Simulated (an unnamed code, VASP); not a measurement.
**Si55C36O46 (amorphous SiO2 against SiC(0001), +8 O): VASP beside the unnamed code**

Wanted: the spread between two codes on one cell, functional and k mesh. Of the first pair: The structure shown is the start of the unnamed-code relaxation below; VASP solves that cell, so the two are compared at the walk's first step.

Program: the unnamed code. Level of theory: plane waves, with VASP 6.6.1 beside it; PBE. Results are calculated unless marked as measured.

## Step 1: Starting point

The cell holds 137 atoms: 55 Si, 36 C and 46 O. Its edges and angles: a = 9.270 Å, b = 10.704 Å, c = 17.240 Å, α = 90.0°, β = 90.0°, γ = 90.0°. It derives from SiC (6 planes of 4H-SiC(0001)). A slab of 6 planes of 4H-SiC(0001) (starting lattice constant a = 3.09 A, c = 10.11 A), 9.27 x 10.70 A in plane. 65 atoms (19 Si, 46 O) packed at random between the slab and its periodic image at 2.2 g/cm^3 (a layer of 9.7 A) and pushed apart as soft spheres. Langevin MD at fixed cell with the MACE-MP-0b2 small potential (Batatia et al., arXiv:2401.00096), steps of 1.5 fs: 0.63 ps at 3200 K with the crystal held, 3200 to 1100 K in 1.8 ps with the crystal held, 1100 to 300 K in 0.9 ps with its inner planes held; soft walls kept the melt out of the crystal while it was held. Then all atoms and the cell's height relaxed. The structure's axis is c.

## Step 2: unnamed code: relaxation, PBE

The unnamed code runs on its default PAW (the set named soft_2) files.

The two programs are compared at the cell with which this relaxation starts, whose forces are those of its first step.

Contents of input.yaml:

```yaml
crystal:
  lattice:
    - [9.27, 0.0, 0.0]
    - [0.0, 10.70407, 0.0]
    - [0.0, 0.0, 17.24049]
  atoms:
    - { symbol: Si, position: [0.99245, 0.99481, 0.0416] }
    - { symbol: Si, position: [0.00359, 0.00846, 0.33294] }
    - { symbol: Si, position: [0.99874, 0.16647, 0.19028] }
    - { symbol: C, position: [0.00156, 0.00104, 0.22603] }
    - { symbol: C, position: [0.99692, 0.16113, 0.08123] }
    - { symbol: C, position: [0.17279, 0.09092, 0.3708] }
    - { symbol: Si, position: [0.15989, 0.25078, 0.04703] }
    - { symbol: Si, position: [0.16608, 0.25705, 0.33129] }
    - { symbol: Si, position: [0.16753, 0.41912, 0.19657] }
    - { symbol: C, position: [0.16797, 0.24886, 0.22379] }
    - { symbol: C, position: [0.16576, 0.41686, 0.08659] }
    - { symbol: C, position: [0.00223, 0.33139, 0.36677] }
    - { symbol: Si, position: [0.99959, 0.4983, 0.04819] }
    - { symbol: Si, position: [0.99346, 0.49725, 0.34227] }
    - { symbol: Si, position: [0.99895, 0.66669, 0.1945] }
    - { symbol: C, position: [0.99853, 0.50171, 0.23071] }
    - { symbol: C, position: [0.99913, 0.66455, 0.08311] }
    - { symbol: C, position: [0.16221, 0.5858, 0.38141] }
    - { symbol: Si, position: [0.16767, 0.7446, 0.04931] }
    - { symbol: Si, position: [0.17159, 0.75592, 0.34213] }
    - { symbol: Si, position: [0.16629, 0.91582, 0.19091] }
    - { symbol: C, position: [0.16354, 0.75106, 0.23194] }
    - { symbol: C, position: [0.16364, 0.91448, 0.07879] }
    - { symbol: C, position: [0.99878, 0.84113, 0.37129] }
    - { symbol: Si, position: [0.33172, 0.99903, 0.04942] }
    - { symbol: Si, position: [0.33403, 0.99692, 0.33471] }
    - { symbol: Si, position: [0.33301, 0.16596, 0.18855] }
    - { symbol: C, position: [0.33248, 0.00094, 0.22455] }
    - { symbol: C, position: [0.3304, 0.16665, 0.07806] }
    - { symbol: C, position: [0.49594, 0.09068, 0.37228] }
[... 101 atom lines left out ...]
    - { symbol: O, position: [0.18964, 0.73271, 0.95391] }
    - { symbol: O, position: [0.90807, 0.75176, 0.69333] }
    - { symbol: O, position: [0.0734, 0.58039, 0.61603] }
    - { symbol: O, position: [0.82993, 0.75646, 0.95458] }
    - { symbol: O, position: [0.13194, 0.35671, 0.83094] }
    - { symbol: O, position: [0.35098, 0.51527, 0.95745] }
kpoints:
  mp_grid: { grid: [1, 1, 1] }
hamiltonian:
  xc: pbe
scf:
  occupations: { method: fermi_dirac, width: 0.025 }
output:
  forces: true
relax:
  f_tol: 0.04
  max_steps: 250
  cell: { fix: [a, b, alpha, beta, gamma] }
```

Launch:

```bash
> dft run input.yaml --threads 4 --pin off --max-ram 8192MiB --backend cpu --events-out ev --progress --plain --runs-dir out
```

Numbers of over 12 decimals in the logs are rounded to 6 here.

What it wrote:

```text
Engine: dft, aarch64-unknown-linux-gnu
Pseudopotentials: kind: paw
Pseudopotential: Si, paw, valence charge 4, recommended cutoff 420 eV (normal), Si.paw
Pseudopotential: C, paw, valence charge 4, recommended cutoff 420 eV (normal), C.paw
Pseudopotential: O, paw, valence charge 6, recommended cutoff 420 eV (normal), O.paw
Functional definition: PBE
  parameter kappa = 0.804
  parameter beta = 0.066725
  exchange = pbe_x(kappa = kappa, mu = beta*pi^2/3)
  correlation = pbe_c(beta = beta)
Crystal: 137 atoms, lattice volume = 1710.717 Å³
Basis set: ecut = 420 eV, 33489 PW (Γ), exchange–correlation on 128×144×240 points (8 copies of the dense FFT grid, shifted against one another)
Bands: 457, of which v1, the nominal top of the filled ones, is band 320 counted from 1 (319 counted from 0)
Symmetry: 1 space group operations
Space group: P1 (ITA 1), of the structure as read, at distance tolerance 1.2e-4 Å
k-points: 1
Non-local potential: Si, projectors of the file, l = 0: 2, l = 1: 2, l = 2: 2
Non-local potential: C, projectors of the file, l = 0: 2, l = 1: 2, l = 2: 1
Non-local potential: O, projectors of the file, l = 0: 2, l = 1: 2, l = 2: 1
PAW form: soft (Blöchl's): semilocal exchange-correlation on the pseudo side does not see the compensation charge
PAW one-centre angular grid: Si, 110 points (default); XC on 64 Gauss nodes
PAW one-centre angular grid: C, 110 points (default); XC on 64 Gauss nodes
PAW one-centre angular grid: O, 110 points (default); XC on 64 Gauss nodes
Initial density: superposition of atomic densities (neutral atoms: chi_scale 0, normalization atom), corrected by the library's trained network
Initial wavefunctions: pseudopotential atomic-orbital guess
Functional: x = pbe(κ = 0.804, μ = 0.219515), c = pbe(β = 0.066725)
SCF iter   1: F=—  HF=-70154.022065 eV  |F-HF|=—  |Δ(HF+E_count)|=         —  Δρ=1.78e-2  dr2=1.91e1  ethr=1.77e-3  ⟨swp⟩=7.0  Hψ=2060  notcnv=0  defer=124
preconditioner: auto → Resta (q_TF=auto, 2.316 Å⁻¹)  ε∞=3.7  [insulator: Δε(μ)=0.405 eV  Ē_g=13.791 eV  σ=0.025 eV  W_gap=1.00  n_scr=360 (ndim 8)  ℏωp=22.7 eV  f_vac=0.129  D(μ)=0.05/eV (n_scr^D=0)  ε∞_Penn≈3.7]
SCF iter   2: F=—  HF=-70156.530003 eV  |F-HF|=—  |Δ(HF+E_count)|=    2.51e0  Δρ=2.60e-2  dr2=3.97e1  ethr=1.77e-3  ⟨swp⟩=3.0  Hψ=806  notcnv=0  defer=129
SCF iter   3: F=—  HF=-70152.718327 eV  |F-HF|=—  |Δ(HF+E_count)|=    3.81e0  Δρ=1.53e-2  dr2=1.04e1  ethr=1.77e-3  ⟨swp⟩=2.0  Hψ=418  notcnv=0  defer=129
SCF iter   4: F=—  HF=-70152.224227 eV  |F-HF|=—  |Δ(HF+E_count)|=   4.94e-1  Δρ=8.48e-3  dr2=3.33e0  ethr=1.63e-3  ⟨swp⟩=2.0  Hψ=540  notcnv=0  defer=128
SCF iter   5: F=—  HF=-70152.236471 eV  |F-HF|=—  |Δ(HF+E_count)|=   1.22e-2  Δρ=1.10e-2  dr2=5.23e0  ethr=5.21e-4  ⟨swp⟩=2.0  Hψ=339  notcnv=0  defer=129
SCF iter   6: F=—  HF=-70151.979023 eV  |F-HF|=—  |Δ(HF+E_count)|=   2.57e-1  Δρ=5.37e-3  dr2=1.49e0  ethr=5.21e-4  ⟨swp⟩=1.0  Hψ=328  notcnv=0  defer=129
SCF iter   7: F=—  HF=-70152.754141 eV  |F-HF|=—  |Δ(HF+E_count)|=   7.75e-1  Δρ=4.17e-2  dr2=8.70e1  ethr=2.34e-4  ⟨swp⟩=2.0  Hψ=543  notcnv=0  defer=129  recentre
SCF iter   8: F=—  HF=-70152.244002 eV  |F-HF|=—  |Δ(HF+E_count)|=   5.10e-1  Δρ=1.35e-2  dr2=1.06e1  ethr=2.34e-4  ⟨swp⟩=2.0  Hψ=330  notcnv=0  defer=129
SCF iter   9: F=—  HF=-70151.950625 eV  |F-HF|=—  |Δ(HF+E_count)|=   2.93e-1  Δρ=5.24e-3  dr2=1.54e0  ethr=2.34e-4  ⟨swp⟩=2.0  Hψ=539  notcnv=0  defer=129
SCF iter  10: F=—  HF=-70151.917710 eV  |F-HF|=—  |Δ(HF+E_count)|=   3.29e-2  Δρ=3.59e-3  dr2=5.34e-1  ethr=2.34e-4  ⟨swp⟩=1.0  Hψ=328  notcnv=0  defer=129
SCF iter  11: F=—  HF=-70151.907437 eV  |F-HF|=—  |Δ(HF+E_count)|=   1.03e-2  Δρ=2.04e-3  dr2=1.94e-1  ethr=8.34e-5  ⟨swp⟩=1.0  Hψ=328  notcnv=0  defer=129
SCF iter  12: F=—  HF=-70151.906127 eV  |F-HF|=—  |Δ(HF+E_count)|=   1.31e-3  Δρ=2.11e-3  dr2=2.22e-1  ethr=3.04e-5  ⟨swp⟩=1.0  Hψ=328  notcnv=0  defer=129
SCF iter  13: F=—  HF=-70151.902766 eV  |F-HF|=—  |Δ(HF+E_count)|=   3.36e-3  Δρ=1.25e-3  dr2=7.52e-2  ethr=3.04e-5  ⟨swp⟩=1.0  Hψ=328  notcnv=0  defer=129
SCF iter  14: F=—  HF=-70151.901797 eV  |F-HF|=—  |Δ(HF+E_count)|=   9.69e-4  Δρ=9.77e-4  dr2=4.71e-2  ethr=1.18e-5  ⟨swp⟩=1.0  Hψ=328  notcnv=0  defer=129
SCF iter  15: F=—  HF=-70151.910159 eV  |F-HF|=—  |Δ(HF+E_count)|=   8.36e-3  Δρ=5.91e-3  dr2=1.51e0  ethr=7.36e-6  ⟨swp⟩=2.0  Hψ=602  notcnv=0  defer=129  recentre
SCF iter  16: F=—  HF=-70151.901140 eV  |F-HF|=—  |Δ(HF+E_count)|=   9.02e-3  Δρ=8.11e-4  dr2=3.29e-2  ethr=7.36e-6  ⟨swp⟩=2.0  Hψ=601  notcnv=0  defer=129
SCF iter  17: F=—  HF=-70151.901089 eV  |F-HF|=—  |Δ(HF+E_count)|=   5.09e-5  Δρ=8.72e-4  dr2=3.65e-2  ethr=5.15e-6  ⟨swp⟩=1.0  Hψ=526  notcnv=0  defer=129
SCF iter  18: F=—  HF=-70151.900389 eV  |F-HF|=—  |Δ(HF+E_count)|=   7.00e-4  Δρ=3.98e-4  dr2=7.06e-3  ethr=5.15e-6  ⟨swp⟩=1.0  Hψ=328  notcnv=0  defer=129
[...]
- { symbol: Si, position: [0.496692, 0.253619, 0.044958] }
    - { symbol: Si, position: [0.501333, 0.248870, 0.329439] }
    - { symbol: Si, position: [0.497967, 0.418071, 0.194232] }
    - { symbol: C, position: [0.498832, 0.247938, 0.221104] }
    - { symbol: C, position: [0.495916, 0.417003, 0.086570] }
    - { symbol: C, position: [0.336999, 0.321695, 0.375335] }
    - { symbol: Si, position: [0.330899, 0.501923, 0.056203] }
    - { symbol: Si, position: [0.339158, 0.493601, 0.352361] }
    - { symbol: Si, position: [0.333846, 0.665975, 0.202129] }
    - { symbol: C, position: [0.334741, 0.499378, 0.239496] }
    - { symbol: C, position: [0.331769, 0.665954, 0.093212] }
    - { symbol: C, position: [0.519231, 0.583003, 0.382850] }
    - { symbol: Si, position: [0.494392, 0.746396, 0.050709] }
    - { symbol: Si, position: [0.506169, 0.754357, 0.350382] }
    - { symbol: Si, position: [0.501778, 0.914718, 0.195195] }
    - { symbol: C, position: [0.503668, 0.750226, 0.235162] }
    - { symbol: C, position: [0.500010, 0.915231, 0.082737] }
    - { symbol: C, position: [0.336233, 0.834157, 0.366232] }
    - { symbol: Si, position: [0.668073, 0.995566, 0.043467] }
    - { symbol: Si, position: [0.667103, 0.00481185, 0.337359] }
    - { symbol: Si, position: [0.667377, 0.166451, 0.185905] }
    - { symbol: C, position: [0.664745, 0.00276984, 0.227936] }
    - { symbol: C, position: [0.665668, 0.166136, 0.072526] }
    - { symbol: C, position: [0.837030, 0.075993, 0.375821] }
    - { symbol: Si, position: [0.837724, 0.251079, 0.038757] }
    - { symbol: Si, position: [0.836631, 0.242477, 0.344527] }
    - { symbol: Si, position: [0.832653, 0.414534, 0.191054] }
    - { symbol: C, position: [0.832329, 0.247223, 0.226362] }
    - { symbol: C, position: [0.830012, 0.415977, 0.080816] }
    - { symbol: C, position: [0.668846, 0.328764, 0.355761] }
    - { symbol: Si, position: [0.660929, 0.497845, 0.045503] }
    - { symbol: Si, position: [0.673884, 0.496304, 0.334112] }
    - { symbol: Si, position: [0.666193, 0.666221, 0.193788] }
    - { symbol: C, position: [0.666206, 0.498789, 0.226155] }
    - { symbol: C, position: [0.662994, 0.664796, 0.082788] }
    - { symbol: C, position: [0.828810, 0.576922, 0.377563] }
    - { symbol: Si, position: [0.830423, 0.747324, 0.050593] }
    - { symbol: Si, position: [0.833816, 0.744675, 0.343547] }
    - { symbol: Si, position: [0.832128, 0.915941, 0.194598] }
    - { symbol: C, position: [0.831865, 0.749018, 0.231975] }
    - { symbol: C, position: [0.829742, 0.914169, 0.086693] }
    - { symbol: C, position: [0.676480, 0.843662, 0.380489] }
    - { symbol: Si, position: [0.003207, 0.351824, 0.900705] }
    - { symbol: Si, position: [0.872538, 0.494360, 0.768125] }
    - { symbol: Si, position: [0.218119, 0.850147, 0.624276] }
[...]
- { symbol: Si, position: [0.525801, 0.908267, 0.676566] }
    - { symbol: Si, position: [0.052719, 0.665526, 0.695354] }
    - { symbol: Si, position: [0.766961, 0.405620, 0.601105] }
    - { symbol: Si, position: [0.287327, 0.337970, 0.792751] }
    - { symbol: Si, position: [0.996749, 0.083092, 0.621416] }
    - { symbol: Si, position: [0.333854, 0.220356, 0.464683] }
    - { symbol: Si, position: [0.769822, 0.753425, 0.752324] }
    - { symbol: Si, position: [0.820598, 0.890579, 0.912714] }
    - { symbol: O, position: [0.478724, 0.125334, 0.453602] }
    - { symbol: O, position: [0.990394, 0.889458, 0.450748] }
    - { symbol: O, position: [0.162243, 0.779411, 0.545306] }
    - { symbol: O, position: [0.189158, 0.760011, 0.698367] }
    - { symbol: O, position: [0.626298, 0.792920, 0.704154] }
    - { symbol: O, position: [0.029835, 0.567333, 0.764419] }
    - { symbol: O, position: [0.681767, 0.970900, 0.949172] }
    - { symbol: O, position: [0.700140, 0.889063, 0.461713] }
    - { symbol: O, position: [0.114437, 0.973447, 0.635124] }
    - { symbol: O, position: [0.868093, 0.262439, 0.947082] }
    - { symbol: O, position: [0.604613, 0.182932, 0.741293] }
    - { symbol: O, position: [0.337601, 0.190853, 0.807073] }
    - { symbol: O, position: [0.802002, 0.859496, 0.821868] }
    - { symbol: O, position: [0.964645, 0.969822, 0.947117] }
    - { symbol: O, position: [0.456718, 0.972347, 0.755296] }
    - { symbol: O, position: [0.359691, 0.139522, 0.660248] }
    - { symbol: O, position: [0.470104, 0.744995, 0.957087] }
    - { symbol: O, position: [0.873911, 0.392140, 0.835444] }
    - { symbol: O, position: [0.341830, 0.665826, 0.822381] }
    - { symbol: O, position: [0.137054, 0.263576, 0.952695] }
    - { symbol: O, position: [0.478169, 0.282119, 0.951874] }
    - { symbol: O, position: [0.091193, 0.212196, 0.615337] }
    - { symbol: O, position: [0.626812, 0.014950, 0.632832] }
    - { symbol: O, position: [0.843794, 0.423929, 0.685058] }
[...]
- { symbol: O, position: [0.00922203, 0.485212, 0.953559] }
    - { symbol: O, position: [0.392010, 0.872463, 0.618732] }
    - { symbol: O, position: [0.186424, 0.727191, 0.956447] }
    - { symbol: O, position: [0.907940, 0.756588, 0.693280] }
    - { symbol: O, position: [0.068013, 0.581825, 0.615415] }
    - { symbol: O, position: [0.828003, 0.754027, 0.956056] }
    - { symbol: O, position: [0.134800, 0.362507, 0.831866] }
    - { symbol: O, position: [0.350725, 0.517215, 0.957032] }
```

Run time: 5.4 min. Hardware: 4 threads of Arm Neoverse V2, shared host; peak memory 2.4 GiB.

## Step 3: VASP: single point, PBE, start cell, pair 1

The same cell, functional, mesh and smearing now go to VASP, with its own data sets.

Lines of VASP's logs that name or quote its potential files are left out.

Contents of INCAR:

```
SYSTEM = Si55C36O46
PREC = Accurate
ENCUT = 520
EDIFF = 1E-06
NELM = 120
ISMEAR = -1
SIGMA = 0.025
LREAL = Auto
ALGO = Normal
GGA = PE
NBANDS = 415
LORBIT = 11
LWAVE = .FALSE.
LCHARG = .FALSE.
ISIF = 2
LASPH = .TRUE.
GGA_COMPAT = .FALSE.
```

Contents of POSCAR:

```
Si55C36O46
1.0
    9.2700000000      0.0000000000      0.0000000000
    0.0000000000     10.7040700000      0.0000000000
    0.0000000000      0.0000000000     17.2404900000
Si C O
55 36 46
Direct
    0.9924487594      0.9948085168      0.0415997457
    0.0035922330      0.0084640702      0.3329371729
    0.9987378641      0.1664693897      0.1902788146
    0.1598921251      0.2507831133      0.0470288257
    0.1660841424      0.2570517569      0.3312898879
    0.1675296656      0.4191209512      0.1965721392
    0.9995900755      0.4982964424      0.0481888856
    0.9934627832      0.4972501114      0.3422698543
    0.9989536138      0.6666903337      0.1945014324
    0.1676699029      0.7446046224      0.0493083433
    0.1715857605      0.7559180760      0.3421306471
    0.1662891046      0.9158198704      0.1909110472
    0.3317152104      0.9990312096      0.0494185490
    0.3340345200      0.9969198632      0.3347120644
    0.3330097087      0.1659555664      0.1885503254
    0.4978640777      0.2534363097      0.0466228048
    0.5032362460      0.2562483242      0.3316785080
    0.4982416397      0.4179905400      0.1958413015
    0.3317152104      0.5019959698      0.0572895550
    0.3383387271      0.4965774701      0.3503728722
    0.3345738943      0.6678674560      0.2014675917
    0.4965264293      0.7479865135      0.0510310322
    0.5016289105      0.7573567811      0.3465794766
    0.5003775620      0.9166513298      0.1931499627
    0.6683926645      0.9969665744      0.0436008489
    0.6677454153      0.0086042038      0.3367421692
    0.6676159655      0.1672261112      0.1886721317
    0.8367529666      0.2499236272      0.0418781601
    0.8353074434      0.2472797730      0.3430876965
    0.8337971953      0.4148889161      0.1925699328
[... 101 atom lines left out ...]
    0.1896440129      0.7327119498      0.9539114028
    0.9080690399      0.7517607788      0.6933271618
    0.0733980583      0.5803867127      0.6160323749
    0.8299352751      0.7564599260      0.9545784372
    0.1319417476      0.3567054401      0.8309392598
    0.3509816613      0.5152712940      0.9574495852
```

Contents of KPOINTS:

```
Automatic mesh
0
Gamma
1 1 1
0 0 0
```

The projector-augmented-wave data sets are Si, C and O (PBE family, release 64).

Launch:

```bash
> export OMP_NUM_THREADS=3
> mpirun -np 1 vasp_gam
```

What it wrote:

```text
[banner, memory and clock lines left out]
running    1 mpi-ranks, on    1 nodes
[...]
Offloading initialized ...    1 GPUs detected
[...]
LDA part: xc-table for (Slater+PW92), standard interpolation
 POSCAR, INCAR and KPOINTS ok, starting setup
[...]
entering main loop
       N       E                     dE             d eps       ncg     rms          rms(c)
DAV:   1     0.502489867155E+04    0.50249E+04   -0.35882E+05   830   0.149E+03
DAV:   2    -0.641517567456E+03   -0.56664E+04   -0.54107E+04  1029   0.339E+02
DAV:   3    -0.113212268372E+04   -0.49061E+03   -0.48401E+03   988   0.102E+02
DAV:   4    -0.114621191057E+04   -0.14089E+02   -0.14013E+02   988   0.185E+01
[...]
DAV:  46    -0.101933813455E+04    0.30968E-05   -0.36958E-06   772   0.314E-03    0.155E-02
DAV:  47    -0.101933813300E+04    0.15530E-05   -0.20242E-06   620   0.246E-03    0.982E-03
DAV:  48    -0.101933813228E+04    0.72554E-06   -0.18583E-06   556   0.234E-03
   1 F= -.10193381E+04 E0= -.10192816E+04  d E =-.113025E+00
```

Parts of OUTCAR (step 3):

```text
  FREE ENERGIE OF THE ION-ELECTRON SYSTEM (eV)
  ---------------------------------------------------
  free  energy   TOTEN  =     -1019.3381322763 eV

  energy  without entropy=    -1019.2251074134  energy(sigma->0) =    -1019.28161984
```

The run ends at a pressure of 0.42 GPa, with forces up to 2.2 eV/Å.

(Continued in part 2 of 2.)

[Lines on the potential files, build, host, timing and source positions are cut from VASP's logs without a mark.]

[Logs are printed without paths, hosts, clocks, repeated set-up lines and the standing remarks that a program may print on its own settings, such as how far it seeks lower states.]

[Hosts, paths, dates, database ids (printed as entryN), source tags and the programs' standing remarks are cut or masked in the printed files.]

[VASP runs that did not converge can be left out without a line of their own.]
